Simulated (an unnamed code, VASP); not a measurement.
## TaSe2 in two plane-wave programs

One calculation is typed for both programs; each brings its own data sets. How far apart do they land? The cell is taken from a series of runs on this material, whose earlier steps may have relaxed, scaled, displaced or heated it; both programs get it as it stands.

Program: the unnamed code. Level of theory: plane waves, with VASP 6.6.1 beside it; PBEsol. Results are calculated unless marked as measured.

## Step 1: Set-up

The structure is trigonal, space group P-3m1 (No. 164). The conventional cell has a = 3.427 Å, b = 3.427 Å, c = 6.289 Å, α = 90.00°, β = 90.00°, γ = 120.00°. Nearest to Ta lie 6 Se at 2.58 Å. Nearest to Se lie 3 Ta at 2.58 Å. Farther neighbours and most contacts between anions are not listed.

## Step 2: unnamed code: relaxation of cell and atoms, PBEsol, pair 1

The unnamed code runs on its default PAW (the set named soft_2) files.

The relaxed volume is the usual yardstick between codes: in a stiff, nearly cubic crystal its relative difference is about their pressure difference at one cell divided by the bulk modulus.

input.yaml reads:

```yaml
crystal:
  lattice:
    - [3.4274632874, 0.0, 0.0]
    - [-1.7137316437, 2.9682702775, 0.0]
    - [0.0, 0.0, 6.288988801]
  atoms:
    - { symbol: Ta, position: [0.0, 0.0, 0.0] }
    - { symbol: Se, position: [0.6666666667, 0.3333333333, 0.735669291] }
    - { symbol: Se, position: [0.3333333333, 0.6666666667, 0.264330709] }
kpoints:
  mp_grid: { grid: [9, 9, 4] }
hamiltonian:
  xc: pbesol
scf:
  occupations: { method: methfessel_paxton, width: 0.2 }
output:
  forces: true
  stress: true
  eigenvalues: true
relax:
  adjacent_minimum: "off"
  f_tol: 0.001
  max_steps: 60
  cell: { stress_tol: 0.01 }
```

Launch:

```bash
$ dft run input.yaml --threads 4 --pin off --max-ram 10240MiB --backend cpu --events-out ev --progress --plain --runs-dir out
```

Numbers of over 12 decimals in the logs are rounded to 6 here.

The log of the run:

```text
Engine: dft, aarch64-unknown-linux-gnu
Pseudopotentials: kind: paw
Pseudopotential: Ta, paw, valence charge 13, recommended cutoff 420 eV (normal), Ta.paw
Pseudopotential: Se, paw, valence charge 16, recommended cutoff 420 eV (normal), Se.paw
Functional definition: PBEsol
  exchange = pbesol_x
  correlation = pbesol_c
Crystal: 3 atoms, lattice volume = 63.982 Å³
Basis set: ecut = 420 eV, 1269 PW (Γ), exchange–correlation on 48×48×90 points (8 copies of the dense FFT grid, shifted against one another)
Bands: 27, of which v1, the nominal top of the filled ones, is band 23 counted from 1 (22 counted from 0)
Symmetry: 12 space group operations
Space group: P-3m1 (ITA 164), of the structure as read, at distance tolerance 4.0e-5 Å
k-points: 43 of 324
Non-local potential: Ta, projectors of the file, l = 0: 3, l = 1: 2, l = 2: 2, l = 3: 1
Non-local potential: Se, projectors of the file, l = 0: 2, l = 1: 2, l = 2: 3, l = 3: 1
PAW form: soft (Blöchl's): semilocal exchange-correlation on the pseudo side does not see the compensation charge
PAW frozen core: Ta, regenerated for the run's functional, and the local potential with it (the file was generated under x = pbe(κ = 0.804, μ = 0.219515), c = pbe(β = 0.066725))
PAW frozen core: Se, regenerated for the run's functional, and the local potential with it (the file was generated under x = pbe(κ = 0.804, μ = 0.219515), c = pbe(β = 0.066725))
PAW one-centre angular grid: Ta, 590 points (default); XC on 64 Gauss nodes
PAW one-centre angular grid: Se, 590 points (default); XC on 64 Gauss nodes
Initial density: superposition of atomic densities (neutral atoms: chi_scale 0, normalization atom), corrected by the library's trained network
Initial wavefunctions: pseudopotential atomic-orbital guess
Functional: x = pbesol(κ = 0.804, μ = 0.123457), c = pbesol(β = 0.046)
SCF iter   1: F=—  HF=-20657.360645 eV  |F-HF|=—  |Δ(HF+E_count)|=         —  Δρ=2.91e-3  dr2=5.15e-3  ethr=1.77e-3  ⟨swp⟩=5.0  Hψ=4625  notcnv=0
preconditioner: auto → LDOS  [metal: Δε(μ)=0.064 eV  Ē_g=8.430 eV  σ=0.200 eV  W_gap=0.27  n_scr=22 (ndim 8)  ℏωp=19.1 eV  f_vac=0.029  D(μ)=1.43/eV (n_scr^D=4)  β→1.0]
SCF iter   2: F=—  HF=-20657.360291 eV  |F-HF|=—  |Δ(HF+E_count)|=   3.54e-4  S|Δr|=    0.00e0  Δρ=1.04e-3  dr2=9.79e-4  ethr=1.14e-5  ⟨swp⟩=2.0  Hψ=2432  notcnv=0
SCF iter   3: F=—  HF=-20657.359662 eV  |F-HF|=—  |Δ(HF+E_count)|=   6.29e-4  S|Δr|=    0.00e0  Δρ=3.40e-4  dr2=1.08e-4  ethr=2.18e-6  ⟨swp⟩=2.0  Hψ=2092  notcnv=0
SCF iter   4: F=—  HF=-20657.359604 eV  |F-HF|=—  |Δ(HF+E_count)|=   5.85e-5  S|Δr|=    0.00e0  Δρ=7.09e-5  dr2=2.98e-6  ethr=2.41e-7  ⟨swp⟩=2.0  Hψ=2084  notcnv=0
SCF iter   5: F=—  HF=-20657.359605 eV  |F-HF|=—  |Δ(HF+E_count)|=   1.45e-6  S|Δr|=    0.00e0  Δρ=1.48e-5  dr2=1.21e-7  ethr=6.63e-9  ⟨swp⟩=2.0  Hψ=2095  notcnv=0
SCF iter   6: F=-20657.359605 eV  HF=-20657.359605 eV  |F-HF|=6.82e-9  |Δ(HF+E_count)|=   1.17e-8  S|Δr|=    0.00e0  Δρ=2.85e-6  dr2=8.38e-9  ethr=2.22e-10  ⟨swp⟩=5.0  Hψ=4270  notcnv=0
SCF 1 converged in 6 iterations: F = -20657.359605 eV  dr2 = 8.38e-9
  greatest PAW one-centre occupation: 1.000 electrons in one spin orbital (limit 2), on the Se atom at site 2 (counted from 0), in its partial waves of l = 2
relax step   1: F+E_penalty+E_count = -20657.35960501 eV  Δ(F+E_penalty+E_count) = +0.000e0 eV  max|allowed force component| = 2.558e-2 eV/Å  Δτ_max = 0.0000 Å  P = -0.095 GPa  Ω = 63.982 Å³  (6 SCF iters, dr2 threshold 1.00e-7 eV, accepted)
[...]
relax step   3: F+E_penalty+E_count = -20657.36000301 eV  Δ(F+E_penalty+E_count) = -3.980e-4 eV  max|allowed force component| = 5.067e-3 eV/Å  Δτ_max = 0.0023 Å  P = +0.036 GPa  Ω = 63.793 Å³  energy of the carried Pulay correction = +3.551e-5 eV  (9 SCF iters, accepted)
[...]
relax step   4: F+E_penalty+E_count = -20657.35999923 eV  Δ(F+E_penalty+E_count) = +3.773e-6 eV  max|allowed force component| = 5.417e-3 eV/Å  Δτ_max = 0.0002 Å  P = -0.032 GPa  Ω = 63.822 Å³  energy of the carried Pulay correction = +3.009e-5 eV  (4 SCF iters, dr2 threshold 1.01e-8 eV, accepted)
[...]
relax step   5: F+E_penalty+E_count = -20657.36000191 eV  Δ(F+E_penalty+E_count) = -2.680e-6 eV  max|allowed force component| = 3.145e-4 eV/Å  Δτ_max = 0.0006 Å  P = +0.000 GPa  Ω = 63.826 Å³  energy of the carried Pulay correction = +2.934e-5 eV  (4 SCF iters, dr2 threshold 2.70e-9 eV, accepted)
[...]
relax step   6: F+E_penalty+E_count = -20657.35997621 eV  Δ(F+E_penalty+E_count) = +2.570e-5 eV  max|allowed force component| = 3.363e-4 eV/Å  Δτ_max = 0.0000 Å  P = +0.000 GPa  Ω = 63.826 Å³  stress off target by 2.26e-3 GPa  SCF on the basis re-selected at this cell (its energy is not comparable with the rows above)  (5 SCF iters)
basis re-selected at this cell: Δ(F+E_penalty+E_count) = +2.570e-5 eV, ΔP = -0.000 GPa vs the last step (what re-selecting the basis moved, of the pressure what is left beyond the Pulay correction that the steps carried, after the strain that the cell walked since its last selection, with what the two solves' SCF thresholds leave and, on support functions, any second-order correction that the steps lacked; it is no m [...]
SCF converged after 5 iterations
Stability not checked: this state was not tested for a lower state beside it, because cold or Methfessel-Paxton smearing, or corrected tetrahedra, fill the levels in a way that the test cannot read (fill_not_monotonic; see scf.lower_state_search)
Free energy (F): -20657.359976 eV
Harris-Foulkes:  -20657.359976 eV  (|F-HF|=0.00e0)
Internal energy: -20657.361490 eV  (E = F + TS)
E sigma→0 (E₀):  -20657.360355 eV
Entropy (-TS):   0.001513 eV (0.504 meV/atom)
Fermi energy:    12.170798 eV
--- Per-component energies (eV) ---
  E_band       = -856.620890
  E_kinetic    = 604.457891
  E_local      = -5434.534453  (includes V_loc(G=0)·N_el)
  E_nonlocal   = -1168.110916
  E_hartree    = 2611.329815
  E_xc         = -424.659819
  E_vxc        = -401.325247  (∫ρ·V_xc dr)
  E_paw        = -12008.249006  (= ΣΔE_a)
  E_vpaw       = 320.233224  (= ΣTr[D̂ρ^β])
  E_aug_tail   = -0.001011  (compensation charges beyond the density's cutoff)
  E_ewald      = -4839.824537
  E_core_change = 2.230547  (= ΣΔE_core)
  E_smearing   = 0.001513  (= −TS)
  E_closure    = 0.000000  (closes the sum)
  Σ components = -20657.359976   (vs F -20657.359976, Δ=0.00e0)
--- Forces (eV/Å), atoms counted from 1 ---
  atom   1  Ta    -0.00000000     0.00000000     0.00000000
  atom   2  Se    -0.00000000     0.00000000     0.00033629
  atom   3  Se     0.00000000    -0.00000000    -0.00033629
  max |Σ_I F_I| component: 4.63e-18 eV/Å
--- Stress (GPa, compression-positive) ---
       -0.001063       0.000000      -0.000000
        0.000000      -0.001063      -0.000000
       -0.000000      -0.000000       0.002259
  P = ⅓ Tr σ = 0.0000 GPa (0.000 kbar)
--- Band table (eV; the first three rows and the last of 43) ---
  k-point 0: bands = [... 19 lower, 11.1508, 11.7651, 12.3317, 12.3317, 12.4434, 12.4434, 15.9958, 15.9958]
  k-point 1: bands = [... 19 lower, 9.6512, 12.2288, 12.2288, 12.4336, 12.4336, 12.6064, 16.2061, 16.2061]
  k-point 2: bands = [... 19 lower, 9.1912, 12.1317, 12.1317, 12.4236, 12.4236, 12.8922, 16.4226, 16.4226]
  k-point 42: bands = [... 19 lower, 8.3251, 8.8680, 8.8680, 13.2259, 13.2259, 13.7651, 17.0776, 17.0776]
--- Relaxed structure (5 steps of the walk, 4 accepted, 1 SCFs on fresh bases) ---
  F+E_penalty+E_count = -20657.35997621 eV   max|allowed force component| = 3.363e-4 eV/Å   (the final SCF, on the basis selected at the relaxed cell)
  cell:  # Å, volume = 63.8257 Å³
    - [3.419593, 0, 0]
    - [-1.709797, 2.961454, 0]
    - [0, 0, 6.302548]
  atoms:
    - { symbol: Ta, position: [0, 0, 0] }
    - { symbol: Se, position: [0.666667, 0.333333, 0.735374] }
    - { symbol: Se, position: [0.333333, 0.666667, 0.264626] }
```

Run time: 5.3 s. Hardware: 4 threads of Arm Neoverse V2, shared host; peak memory 0.42 GiB.

## Step 3: VASP: relaxation of cell and atoms, PBEsol, pair 1

The same cell, functional, mesh and smearing now go to VASP, with its own data sets.

Lines of VASP's logs that name or quote its potential files are left out.

INCAR reads:

```
SYSTEM = TaSe2
PREC = Accurate
ENCUT = 500
EDIFF = 1E-07
NELM = 120
ISMEAR = 1
SIGMA = 0.2
LREAL = .FALSE.
ALGO = Normal
GGA = PS
NBANDS = 17
LASPH = .TRUE.
LORBIT = 11
LWAVE = .FALSE.
LCHARG = .FALSE.
ISIF = 3
IBRION = 2
NSW = 80
EDIFFG = -0.005
GGA_COMPAT = .FALSE.
NELMIN = 4
KPAR = 2
```

POSCAR reads:

```
TaSe2
1.0
    3.4274630000      0.0000000000      0.0000000000
   -1.7137320000      2.9682700000      0.0000000000
    0.0000000000      0.0000000000      6.2889890000
Ta Se
1 2
Direct
    0.0000000000      0.0000000000      0.0000000000
    0.6666668050      0.3333332210      0.7356692785
    0.3333334867      0.6666667790      0.2643307215
```

KPOINTS reads:

```
Automatic mesh
0
Gamma
9 9 4
0 0 0
```

The projector-augmented-wave data sets are Ta_pv and Se (PBE family, release 64).

Launch:

```bash
$ mpirun -np 2 vasp_std
```

The log of the run:

```text
[banner, memory and clock lines left out]
running    2 mpi-ranks, on    1 nodes
 distrk:  each k-point on    1 cores,    2 groups
 distr:  one band on    1 cores,    1 groups

 POSCAR found type information on POSCAR TaSe
 POSCAR found :  2 types and       3 ions
|                                                                             |
|               ----> ADVICE to this user running VASP <----                  |
|                                                                             |
|     You enforced a specific xc type in the INCAR file but a different       |
|     [... a line on the potential file left out ...]
|     I HOPE YOU KNOW WHAT YOU ARE DOING!                                     |
|                                                                             |

 LDA part: xc-table for (Slater+PW92), standard interpolation
 POSCAR, INCAR and KPOINTS ok, starting setup
 FFT: planning ... GRIDC
 FFT: planning ... GRID_SOFT
 FFT: planning ... GRID
 WAVECAR not read
 entering main loop
       N       E                     dE             d eps       ncg     rms          rms(c)
DAV:   1     0.139384725589E+03    0.13938E+03   -0.11119E+04  1470   0.116E+03
DAV:   2    -0.181318768896E+02   -0.15752E+03   -0.15479E+03  1973   0.282E+02
DAV:   3    -0.237305189337E+02   -0.55986E+01   -0.55661E+01  1849   0.509E+01
DAV:   4    -0.237804411306E+02   -0.49922E-01   -0.49876E-01  1914   0.509E+00
DAV:   5    -0.237808651208E+02   -0.42399E-03   -0.42389E-03  1875   0.467E-01    0.157E+01
DAV:   6    -0.228507898148E+02    0.93008E+00   -0.48555E+00  1671   0.128E+01    0.725E+00
DAV:   7    -0.227198542276E+02    0.13094E+00   -0.10185E+00  1527   0.494E+00    0.369E+00
DAV:   8    -0.226836731873E+02    0.36181E-01   -0.19536E-01  1840   0.280E+00    0.440E-01
DAV:   9    -0.226821930467E+02    0.14801E-02   -0.72582E-03  1700   0.667E-01    0.158E-01
DAV:  10    -0.226821749522E+02    0.18094E-04   -0.11475E-03  1857   0.213E-01    0.548E-02
DAV:  11    -0.226821829048E+02   -0.79527E-05   -0.13393E-04  1629   0.652E-02    0.327E-02
DAV:  12    -0.226821940890E+02   -0.11184E-04   -0.15885E-05  1727   0.308E-02    0.794E-03
DAV:  13    -0.226821928147E+02    0.12743E-05   -0.62788E-06  1828   0.170E-02    0.152E-03
DAV:  14    -0.226821928484E+02   -0.33701E-07   -0.56006E-07  1720   0.439E-03
   1 F= -.22682193E+02 E0= -.22682637E+02  d E =-.226822E+02
[...]
2 F= -.22682223E+02 E0= -.22682707E+02  d E =-.302045E-04
[...]
3 F= -.22682519E+02 E0= -.22682983E+02  d E =-.325864E-03
 curvature:  -0.26 expect dE=-0.946E-04 dE for cont linesearch -0.166E-07
 trial: gam= 0.28135 g(F)=  0.788E-06 g(S)=  0.367E-03 ort = 0.909E-05 (trialstep = 0.902E+00)
 search vector abs. value=  0.474E-03
 bond charge predicted
       N       E                     dE             d eps       ncg     rms          rms(c)
DAV:   1    -0.226835500274E+02   -0.10313E-02   -0.34363E-02  1480   0.143E+00    0.188E-01
DAV:   2    -0.226828846115E+02    0.66542E-03   -0.16937E-03  1770   0.259E-01    0.829E-02
DAV:   3    -0.226827282758E+02    0.15634E-03   -0.53051E-04  1800   0.163E-01    0.290E-02
DAV:   4    -0.226827079515E+02    0.20324E-04   -0.73117E-05  1727   0.490E-02    0.203E-02
DAV:   5    -0.226827086277E+02   -0.67613E-06   -0.10423E-05  1841   0.193E-02    0.461E-03
DAV:   6    -0.226827086875E+02   -0.59847E-07   -0.14459E-06  1740   0.795E-03    0.256E-03
DAV:   7    -0.226827086971E+02   -0.95858E-08   -0.78110E-08   906   0.211E-03
   4 F= -.22682709E+02 E0= -.22683208E+02  d E =-.189985E-03
 trial-energy change:   -0.000190  1 .order   -0.000188   -0.000334   -0.000041
 step:   1.0237(harm=  1.0297)  dis= 0.00110  next Energy=   -22.682711 (dE=-0.193E-03)
 reached required accuracy - stopping structural energy minimisation
```

OUTCAR, selected parts (step 3):

```text
ion  position               nearest neighbor table
   1  0.000  0.000  0.000-   2 2.58   3 2.58   3 2.58   2 2.58   3 2.58   2 2.58
   2  0.667  0.333  0.736-   1 2.58   1 2.58   1 2.58
   3  0.333  0.667  0.264-   1 2.58   1 2.58   1 2.58

  LATTYP: Found a hexagonal cell.
 ALAT       =     3.4274630000
 C/A-ratio  =     1.8348816603

 Subroutine GETGRP returns: Found 12 space group operations
 (whereof 12 operations were pure point group operations)

The static configuration has the point symmetry D_3d.

 Found     43 irreducible k-points:

   k-points           NKPTS =     43   k-points in BZ     NKDIM =     43   number of bands    NBANDS=     17

   dimension x,y,z NGX =    28 NGY =   28 NGZ =   48
   dimension x,y,z NGXF=    56 NGYF=   56 NGZF=   96

   ENCUT  =  500.0 eV  36.75 Ry    6.06 a.u.   6.25  6.25 11.47*2*pi/ulx,y,z

   NELECT =      23.0000    total number of electrons

 k-points in reciprocal lattice and weights: Automatic mesh
   0.00000000  0.00000000  0.00000000       0.003
   0.11111111 -0.00000000  0.00000000       0.019
   0.22222222 -0.00000000  0.00000000       0.019
   0.33333333 -0.00000000  0.00000000       0.019
   0.44444444 -0.00000000  0.00000000       0.019
   0.11111111  0.11111111  0.00000000       0.019
   0.22222222  0.11111111  0.00000000       0.037
   0.33333333  0.11111111  0.00000000       0.037
   0.44444444  0.11111111  0.00000000       0.019
[...]
0.33333333  0.22222222  0.50000000       0.037
   0.33333333  0.33333333  0.50000000       0.006

 average (electrostatic) potential at core
       1 -38.4027       2 -53.5565       3 -53.5565

 E-fermi :   4.8511

 k-point     1 :       0.0000    0.0000    0.0000
  band No.  band energies     occupation
    ...
      6      -2.0419      2.00000
      7       1.8334      2.00000
      8       1.8334      2.00000
      9       3.8399      2.00000
     10       4.4452      2.01452
     11       5.0170      0.00558
     12       5.0170      0.00558
     13       5.1183     -0.06768
     14       5.1183     -0.06768
     15       8.6640     -0.00000
    ...

 k-point     2 :       0.1111   -0.0000    0.0000
  band No.  band energies     occupation
    ...
      8       1.9109      2.00000
      9       3.3838      2.00000
     10       3.9338      2.00000
     11       4.1532      2.00001
     12       4.5341      2.04748
     13       5.5346     -0.00002
     14       5.9097     -0.00000
     15       8.3041     -0.00000
     16       8.6810     -0.00000
     17      10.4025      0.00000

 k-point     3 :       0.2222   -0.0000    0.0000
  band No.  band energies     occupation
    ...
      8       1.4177      2.00000
      9       2.0071      2.00000
     10       3.4076      2.00000
     11       3.4955      2.00000
     12       4.3053      2.00078
     13       5.8574     -0.00000
     14       6.4178     -0.00000
     15       8.7056     -0.00000
     16       8.9414      0.00000
     17      11.4449      0.00000

  Total       -0.0128106     -0.0128106     -0.0009276      0.0000000      0.0000000     -0.0000000
  in kB       -0.3208893     -0.3208893     -0.0232365      0.0000001      0.0000000     -0.0000000
  external PRESSURE =      -0.2216717 kB  Pullay stress =       0.0000000 kB

  energy-cutoff  :      500.00
  volume of cell :       63.96
      direct lattice vectors                 reciprocal lattice vectors
     3.422223286  0.000000001 -0.000000000     0.292207701  0.168706246  0.000000000
    -1.711112141  2.963732274  0.000000000    -0.000000000  0.337412393 -0.000000000
    -0.000000000  0.000000000  6.306323273     0.000000000 -0.000000000  0.158571002

 POSITION                                       TOTAL-FORCE (eV/Angst)
 -----------------------------------------------------------------------------------
      3.42222      0.00000     -0.00000         0.000000      0.000000      0.000000
      1.71111      0.98791      4.63668         0.000000     -0.000000     -0.001383
      0.00000      1.97582      1.66964        -0.000000      0.000000      0.001383
 -----------------------------------------------------------------------------------
    total drift:                               -0.000344     -0.000000     -0.000000

  FREE ENERGIE OF THE ION-ELECTRON SYSTEM (eV)
  ---------------------------------------------------
  free  energy   TOTEN  =       -22.6827086971 eV

  energy  without entropy=      -22.6842071788  energy(sigma->0) =      -22.68320819

 reached required accuracy - stopping structural energy minimisation

 total charge
# of ion       s       p       d       tot
------------------------------------------
    1        0.295   6.186   2.316   8.797
    2        1.475   2.348   0.060   3.883
    3        1.475   2.348   0.060   3.883
--------------------------------------------------
tot          3.245  10.882   2.435  16.562

[... 3 further parts left out ...]
```

CONTCAR:

```
TaSe2
   1.00000000000000
     3.4222232859651593    0.0000000008826594   -0.0000000000000000
    -1.7111121414538020    2.9637322742267869    0.0000000000000000
    -0.0000000000000000    0.0000000000000000    6.3063232726700171
  Ta              Se
     1     2
Direct
     1.0000000000000000    0.0000000000000000    0.0000000000000000
     0.6666668049999984    0.3333332209999966    0.7352435161697846
     0.3333334866999991    0.6666667790000034    0.2647564838302154
```

The k-mesh is coarse for a metal. The run keeps the 12 symmetry operations of its start, so it cannot find a distortion of lower symmetry.

## Step 4: Comparison

Known differences besides the potentials themselves: the data sets hold 45 valence electrons in the unnamed code (on its default PAW (the set named soft_2) files) and 23 in VASP; the cutoff is 420 eV in the unnamed code and 500 eV in VASP; the unnamed code makes its cores anew for this functional, VASP keeps those of its PBE data sets; the unnamed code adds a Pulay correction to the stress that steers its cell, VASP none. Total energies have different zeros and are not compared.

Compared:

| quantity | unnamed code | VASP | difference |
| --- | --- | --- | --- |
| volume (Å³) | 63.83 | 63.96 | -0.21 % |
| edge a after relaxation, in the typed setting (Å) | 3.420 | 3.422 | -0.08 % |
| edge c after relaxation, in the typed setting (Å) | 6.303 | 6.306 | -0.06 % |

(Part 1 of 2 ends here.)

[Lines on the potential files, build, host, timing and source positions are cut from VASP's logs without a mark.]

[Logs are printed without paths, hosts, clocks, repeated set-up lines and the standing remarks that a program may print on its own settings, such as how far it seeks lower states.]

[Hosts, paths, dates, database ids (printed as entryN), source tags and the programs' standing remarks are cut or masked in the printed files.]

[VASP runs that did not converge can be left out without a line of their own.]
